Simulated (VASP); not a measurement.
Data:

```
GdN
1.0
    0.00000     2.46964     2.46964
    2.46964     0.00000     2.46964
    2.46964     2.46964     0.00000
Gd N
1 1
Direct
  0.00000   0.00000   0.00000
  0.50000   0.50000   0.50000
```

Calculation: PBE GGA with D4 dispersion, VASP's PBE PAW potentials (set 64) (plane waves; VASP 6.6.1). Settings: 520 eV cut-off, 13×13×13 Γ-centred mesh, first-order Methfessel-Paxton smearing of 0.10 eV, potentials Gd_3 N.

The 4f electrons are frozen in the core of the lanthanide potential, so 4f levels, which can set the real gap, and their magnetism are missing.

Give the energy at these volumes per atom, relative to the lowest: 14.16, 14.61, 15.06, 15.51, 15.97 Å³.

30.8, 7.3, 0.0, 6.5, 24.9 meV/atom. A third-order Birch-Murnaghan fit gives B0 = 163 GPa and B0′ = 4.2.

Measured: bulk modulus 192 GPa (computed value off by -15.1 %), as given by K Doll, Journal of Physics Condensed Matter (2008), arXiv:0801.3152; a 4.974 Å (computed value off by -0.7 %), as given by F. Natali et al., Progress in Materials Science (2013), arXiv:1208.2410. The calculation is for a static lattice, while the measured bulk modulus, a hold thermal and zero-point effects, which are part of the difference.

The compound is GdN in the rock salt structure. It was relaxed first.
